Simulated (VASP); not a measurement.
# BeTe (F-43m) in VASP: single point with HSE06

Aim: the single point of BeTe with HSE06.

All numbers are computed with VASP 6.6.1; they aren't measurements. Logs are shortened: lines on timing, memory, paths and dates and some standing lists are left out, and cuts for length are marked.

### 1 The cell of the first run

Symmetry: F-43m, No. 216, cubic system. Conventional cell: a = 5.626 Å, b = 5.626 Å, c = 5.626 Å, α = 90.00°, β = 90.00°, γ = 90.00°. Within 3.2 Å of Be (site symmetry -43m) lie 4 Te at 2.44 Å. Within 3.2 Å of Te (site symmetry -43m) lie 4 Be at 2.44 Å.

### 2 Single point, HSE06

The input, POSCAR:

```
BeTe
1.0
    0.0000000000      2.8130000000      2.8130000000
    2.8130000000      0.0000000000      2.8130000000
    2.8130000000      2.8130000000      0.0000000000
Be Te
1 1
Direct
    0.0000000000      0.0000000000      0.0000000000
    0.7500000000      0.7500000000      0.7500000000
```

The input, INCAR.step1:

```
SYSTEM = BeTe
  ALGO = Normal
  EDIFF = 1E-5
  ENCUT = 520
  GGA = PE
  ISIF = 2
  ISMEAR = 0
  LASPH = .TRUE.
  LCHARG = .FALSE.
  LREAL = .FALSE.
  LUSENCCL = .FALSE.
  LWAVE = .TRUE.
  NBANDS = 11
  NELM = 80
  PREC = Accurate
  SIGMA = 0.01
```

The input, INCAR.step2:

```
SYSTEM = BeTe
  ALGO = Normal
  EDIFF = 1E-7
  ENCUT = 520
  GGA = PE
  HFSCREEN = 0.2079
  ISIF = 2
  ISMEAR = 0
  ISTART = 1
  LASPH = .TRUE.
  LCHARG = .FALSE.
  LHFCALC = .TRUE.
  LREAL = .FALSE.
  LUSENCCL = .FALSE.
  LWAVE = .FALSE.
  NBANDS = 11
  NELM = 80
  PREC = Accurate
  PRECFOCK = Normal
  SIGMA = 0.01
```

The input, KPOINTS:

```
k-points
0
G
  5 5 5
  0 0 0
```

Potentials or basis: VASP PAW PBE potentials, release 64 (Be, Te).

Command:

```console
$ cat potpaw_PBE.64/Be/POTCAR potpaw_PBE.64/Te/POTCAR > POTCAR
$ cp INCAR.step1 INCAR
$ mpirun -np 1 vasp_std > vasp.out
$ cp INCAR.step2 INCAR
$ mpirun -np 1 vasp_std > vasp.out
```

OUTCAR:

```text
SYSTEM = BeTe
   EDIFF = 1E-7
   ENCUT = 520
   GGA = PE
   HFSCREEN = 0.2079
   ISIF = 2
   ISMEAR = 0
   ISTART = 1
   LASPH = .TRUE.
   LHFCALC = .TRUE.
   LREAL = .FALSE.
   NELM = 80
   PREC = Accurate
   PRECFOCK = Normal

 ion  position               nearest neighbor table
   1  0.000  0.000  0.000-   2 2.44   2 2.44   2 2.44   2 2.44
   2  0.750  0.750  0.750-   1 2.44   1 2.44   1 2.44   1 2.44

  LATTYP: Found a face centered cubic cell.
 ALAT       =     5.6260000000

  Lattice vectors:

 A1 = (   0.0000000000,   2.8130000000,   2.8130000000)
 A2 = (   2.8130000000,   0.0000000000,   2.8130000000)
 A3 = (   2.8130000000,   2.8130000000,   0.0000000000)

Analysis of symmetry for initial positions (statically):
=====================================================================
 Subroutine PRICEL returns:
 Original cell was already a primitive cell.

 Routine SETGRP: Setting up the symmetry group for a
 face centered cubic supercell.

 Subroutine GETGRP returns: Found 24 space group operations
 (whereof 24 operations were pure point group operations)
 out of a pool of 48 trial point group operations.

The static configuration has the point symmetry T_d .

Analysis of symmetry for dynamics (positions and initial velocities):
=====================================================================
 Subroutine PRICEL returns:
 Original cell was already a primitive cell.

 Routine SETGRP: Setting up the symmetry group for a
 face centered cubic supercell.

 Subroutine GETGRP returns: Found 24 space group operations
 (whereof 24 operations were pure point group operations)
 out of a pool of 48 trial point group operations.

The dynamic configuration has the point symmetry T_d .

 Subroutine INISYM returns: Found 24 space group operations
 (whereof 24 operations are pure point group operations),
 and found     1 'primitive' translations

----------------------------------------------------------------------------------------

                                     Primitive cell

  volume of cell :      44.5184

  direct lattice vectors                    reciprocal lattice vectors
     0.000000000  2.813000000  2.813000000    -0.177746178  0.177746178  0.177746178
     2.813000000  0.000000000  2.813000000     0.177746178 -0.177746178  0.177746178
     2.813000000  2.813000000  0.000000000     0.177746178  0.177746178 -0.177746178

  length of vectors
     3.978182751  3.978182751  3.978182751     0.307865412  0.307865412  0.307865412

  position of ions in fractional coordinates (direct lattice)
     0.000000000  0.000000000  0.000000000
     0.750000000  0.750000000  0.750000000

  ion indices of the primitive-cell ions
   primitive index   ion index
                 1           1
                 2           2

----------------------------------------------------------------------------------------

 KPOINTS: k-points

Automatic generation of k-mesh.
 Grid dimensions read from file:
 generate k-points for:    5    5    5

 Generating k-lattice:

  Cartesian coordinates                     Fractional coordinates (reciprocal lattice)
    -0.035549236  0.035549236  0.035549236     0.200000000  0.000000000  0.000000000
     0.035549236 -0.035549236  0.035549236     0.000000000  0.200000000  0.000000000
     0.035549236  0.035549236 -0.035549236     0.000000000  0.000000000  0.200000000

  Length of vectors
     0.061573082  0.061573082  0.061573082

  Shift w.r.t. Gamma in fractional coordinates (k-lattice)
     0.000000000  0.000000000  0.000000000

 Subroutine IBZKPT returns following result:
 ===========================================

 Found     10 irreducible k-points:

 Following reciprocal coordinates:
            Coordinates               Weight
  0.000000  0.000000  0.000000      1.000000
  0.200000  0.000000  0.000000      8.000000
  0.400000  0.000000  0.000000      8.000000
  0.200000  0.200000  0.000000      6.000000
  0.400000  0.200000  0.000000     24.000000
 -0.400000  0.200000  0.000000     24.000000
 -0.200000  0.200000  0.000000     12.000000
  0.400000  0.400000  0.000000      6.000000
 -0.400000  0.400000  0.000000     12.000000
 -0.400000  0.400000  0.200000     24.000000
   k-points           NKPTS =     10   k-points in BZ     NKDIM =    125   number of bands    NBANDS=     11
   number of dos      NEDOS =    301   number of ions     NIONS =      2
   total plane-waves  NPLWV =  27000
   dimension x,y,z NGX =    30 NGY =   30 NGZ =   30
   dimension x,y,z NGXF=    60 NGYF=   60 NGZF=   60
   ions per type =               1   1
   NGX,Y,Z   is equivalent  to a cutoff of  12.54, 12.54, 12.54 a.u.
   NGXF,Y,Z  is equivalent  to a cutoff of  25.07, 25.07, 25.07 a.u.
 SYSTEM =  BeTe
   PREC   = accura    normal or accurate (medium, high low for compatibility)
   ISTART =      1    job   : 0-new  1-cont  2-samecut
   ICHARG =      0    charge: 1-file 2-atom 10-const
   ISPIN  =      1    spin polarized calculation?
   LNONCOLLINEAR =      F non collinear calculations
   LSORBIT =      F    spin-orbit coupling
   LASPH  =      T    aspherical Exc in radial PAW
   ENCUT  =  520.0 eV  38.22 Ry    6.18 a.u.   7.40  7.40  7.40*2*pi/ulx,y,z
   NELM   =     80;   NELMIN=  2; NELMDL=  0     # of ELM steps
   EDIFF  = 0.1E-06   stopping-criterion for ELM
   LREAL  =      F    real-space projection
   EDIFFG = 0.1E-05   stopping-criterion for IOM
   NSW    =      0    number of steps for IOM
   IBRION =     -1    ionic relax: 0-MD 1-quasi-New 2-CG
   NFREE  =      0    steps in history (QN), initial steepest desc. (CG)
   ISIF   =      2    stress and relaxation
   ISYM   =      3    0-nonsym 1-usesym 2-fastsym
   POTIM  = 0.5000    time-step for ionic-motion
   TEBEG  =    0.0;   TEEND  =   0.0 temperature during run
   PSTRESS=    0.0 pullay stress
   NELECT =       8.0000    total number of electrons
   NUPDOWN=      -1.0000    fix difference up-down
   EMIN   =  10.00;   EMAX   =-10.00  energy-range for DOS
   EFERMI =   0.00;   METHOD = LEGACY
   ISMEAR =     0;   SIGMA  =   0.01  broadening in eV -4-tet -1-fermi 0-gaus
   EFERMI_NEDOS =   21; number of points for ismear=-14 and -15
   IALGO  =     38    algorithm
   IMIX   =      1    mixing-type and parameters
     AMIX     =   0.40;   BMIX     =  1.00
     AMIX_MAG =   1.60;   BMIX_MAG =  1.00
  volume/ion in A,a.u.               =      22.26       150.21
  Fermi-wavevector in a.u.,A,eV,Ry     =   0.923829  1.745784 11.612038  0.853461
  Thomas-Fermi vector in A             =   2.049509
   LORBIT       =      0    0 simple, 1 ext, 2 COOP (PROOUT), +10 PAW based schemes
   GGA     = PE    functional components
   LHFCALC =     T    Hartree Fock is set to
   PRECFOCK=normal    Normal, Fast or Accurate (Low or Medium for compatibility)
   ENCUT4O =  -1.0   cutoff for four orbital integrals eV
   NKREDX  =     1    reduce k-point grid by
   NKREDY  =     1    reduce k-point grid by
   NKREDZ  =     1    reduce k-point grid by
   AEXX    =    0.2500 exact exchange contribution
   HFSCREEN=    0.2079 screening length (either q_TF or 0.3 A-1)
   HFSCREENC=   0.2079 screening length for correlation (either q_TF or 0.3 A-1)
   ENCUTFOCK=  -1.0 apply spherical cutoff to Coloumb kernel
   IVDW    =     0    specifies the selected vdW correction
   LEPSILON=     F    determine dielectric tensor
   LRPA    =     F    only Hartree local field effects (RPA)
 non-spin polarized calculation
 Gauss-broadening in eV      SIGMA  =   0.01
  energy-cutoff  :      520.00
  volume of cell :       44.52
 maximum number of plane-waves:      1243
 NGX is ok and might be reduce to    30
  NGX = 24; NGY = 24; NGZ = 24

 number of electron       8.0000000 magnetization

 Free energy of the ion-electron system (eV)
  ---------------------------------------------------
  ext. energy  EPLUGINS =         0.00000000
  ---------------------------------------------------
  free energy    TOTEN  =        -8.73888240 eV

  energy without entropy =       -8.73888240  energy(sigma->0) =       -8.73888240

 E-fermi :   4.7558     XC(G=0):  -7.5729

 val. band max:        4.6549896190   @ k =   0.0000   0.0000   0.0000
 cond. band min:       7.4089628314   @ k =   0.4000   0.4000   0.0000
 fundamental gap:      2.7539732124
 Fermi energy:         4.7557690360

 k-point     1 :       0.0000    0.0000    0.0000
  band No.  band energies     occupation
      1      -8.8126      2.00000
      2       4.6550      2.00000
      3       4.6550      2.00000
      4       4.6550      2.00000
      5       9.1252      0.00000
      6       9.1252      0.00000
      7       9.1252      0.00000
      8       9.2747      0.00000
      9      14.0310      0.00000
     10      15.9529      0.00000
     11      15.9529      0.00000

 k-point     2 :       0.2000    0.0000    0.0000
  band No.  band energies     occupation
      1      -8.4008      2.00000
      2       1.9098      2.00000
      3       4.1247      2.00000
      4       4.1247      2.00000
      5       8.8619      0.00000
      6       9.8644      0.00000
      7       9.8644      0.00000
      8      11.9645      0.00000
      9      14.6436      0.00000
     10      14.6436      0.00000
     11      14.7420      0.00000

 k-point     3 :       0.4000    0.0000    0.0000
  band No.  band energies     occupation
      1      -7.4966      2.00000
      2      -0.9946      2.00000
      3       3.5132      2.00000
      4       3.5132      2.00000
      5       8.5420      0.00000
      6      10.1621      0.00000
      7      10.1621      0.00000
      8      13.5553      0.00000
      9      15.8744      0.00000
     10      16.2081      0.00000
     11      16.2081      0.00000

 k-point     4 :       0.2000    0.2000    0.0000
  band No.  band energies     occupation
      1      -8.2615      2.00000
      2       2.2983      2.00000
      3       3.2698      2.00000
      4       3.2698      2.00000
      5       8.2683      0.00000
      6      10.4271      0.00000
      7      11.3099      0.00000
      8      11.3099      0.00000
      9      13.6203      0.00000
     10      15.8802      0.00000
     11      16.6207      0.00000

 k-point     5 :       0.4000    0.2000    0.0000
  band No.  band energies     occupation
      1      -7.4874      2.00000
      2      -0.0887      2.00000
      3       2.3293      2.00000
      4       2.6939      2.00000
      5       8.5446      0.00000
      6      10.7308      0.00000
      7      11.4767      0.00000
      8      12.0591      0.00000
      9      16.4250      0.00000
     10      16.6890      0.00000
     11      17.5228      0.00000

 k-point     6 :      -0.4000    0.2000    0.0000
  band No.  band energies     occupation
      1      -7.0741      2.00000
      2      -1.0095      2.00000
      3       1.5245      2.00000
      4       2.9538      2.00000
      5       8.8792      0.00000
      6      11.1653      0.00000
      7      11.4610      0.00000
      8      13.8381      0.00000
      9      14.7571      0.00000
     10      15.7234      0.00000
     11      17.5899      0.00000

 k-point     7 :      -0.2000    0.2000    0.0000
  band No.  band energies     occupation
      1      -7.7982      2.00000
      2       0.5671      2.00000
      3       1.9967      2.00000
      4       3.8265      2.00000
      5       9.5453      0.00000
      6      10.4376      0.00000
      7      10.9447      0.00000
      8      11.9530      0.00000
      9      13.6727      0.00000
     10      16.1480      0.00000
     11      17.1139      0.00000

 k-point     8 :       0.4000    0.4000    0.0000
  band No.  band energies     occupation
      1      -7.0231      2.00000
      2      -0.5099      2.00000
      3       1.9441      2.00000
      4       1.9441      2.00000
      5       7.4090      0.00000
      6       8.3502      0.00000
      7      14.7699      0.00000
      8      14.7699      0.00000
      9      16.8450      0.00000
     10      18.6026      0.00000
     11      18.6969      0.00000

 k-point     9 :      -0.4000    0.4000    0.0000
  band No.  band energies     occupation
      1      -6.7244      2.00000
      2      -0.7450      2.00000
      3       0.7038      2.00000
      4       2.0618      2.00000
      5       7.8917      0.00000
      6       9.8955      0.00000
      7      14.2990      0.00000
      8      14.5035      0.00000
      9      15.5338      0.00000
     10      16.8009      0.00000
     11      19.3035      0.00000

 k-point    10 :      -0.4000    0.4000    0.2000
  band No.  band energies     occupation
      1      -6.8769      2.00000
      2      -0.4762      2.00000
      3       0.8193      2.00000
      4       1.8469      2.00000
      5       9.9222      0.00000
      6      10.5155      0.00000
      7      11.0668      0.00000
      8      14.0303      0.00000
      9      15.3330      0.00000
     10      17.0617      0.00000
     11      19.2071      0.00000

------------------------ aborting loop because EDIFF is reached ----------------------------------------

  FORCE on cell =-STRESS in cart. coord.  units (eV):
  Direction    XX          YY          ZZ          XY          YZ          ZX
  --------------------------------------------------------------------------------------
  -------------------------------------------------------------------------------------
  Total        0.0402311      0.0402311      0.0402311      0.0000000      0.0000000     -0.0000000
  in kB        1.4478828      1.4478828      1.4478828      0.0000000      0.0000000     -0.0000000
  external PRESSURE =       1.4478828 kB  Pullay stress =       0.0000000 kB

 VOLUME and BASIS-vectors are now :
 -----------------------------------------------------------------------------
  energy-cutoff  :      520.00
  volume of cell :       44.52
      direct lattice vectors                 reciprocal lattice vectors
     0.000000000  2.813000000  2.813000000    -0.177746178  0.177746178  0.177746178
     2.813000000  0.000000000  2.813000000     0.177746178 -0.177746178  0.177746178
     2.813000000  2.813000000  0.000000000     0.177746178  0.177746178 -0.177746178

 POSITION                                       TOTAL-FORCE (eV/Angst)
 -----------------------------------------------------------------------------------
      0.00000      0.00000      0.00000         0.000000      0.000000      0.000000
      4.21950      4.21950      4.21950        -0.000000     -0.000000     -0.000000
 -----------------------------------------------------------------------------------
    total drift:                               -0.000000      0.000000     -0.000000

  FREE ENERGIE OF THE ION-ELECTRON SYSTEM (eV)
  ---------------------------------------------------
  free  energy   TOTEN  =        -8.7388823955 eV

  energy  without entropy=       -8.7388823955  energy(sigma->0) =       -8.73888240
```

Wall time 13 min (1 × NVIDIA H100 80GB with 1 thread of AMD EPYC 7R13 (Zen 3), shared host); peak memory 1.2 GiB.

What came out:

```
Free energy            : -8.7389 eV
Pressure               : 0.1 GPa
Band gap on the k mesh : 2.75 eV, indirect (least direct gap 4.47 eV)
```

Caveat: the PAW data sets were made with another functional, which shifts forces and pressure a little; spin-orbit coupling is left out, which moves the levels of the heavy elements.
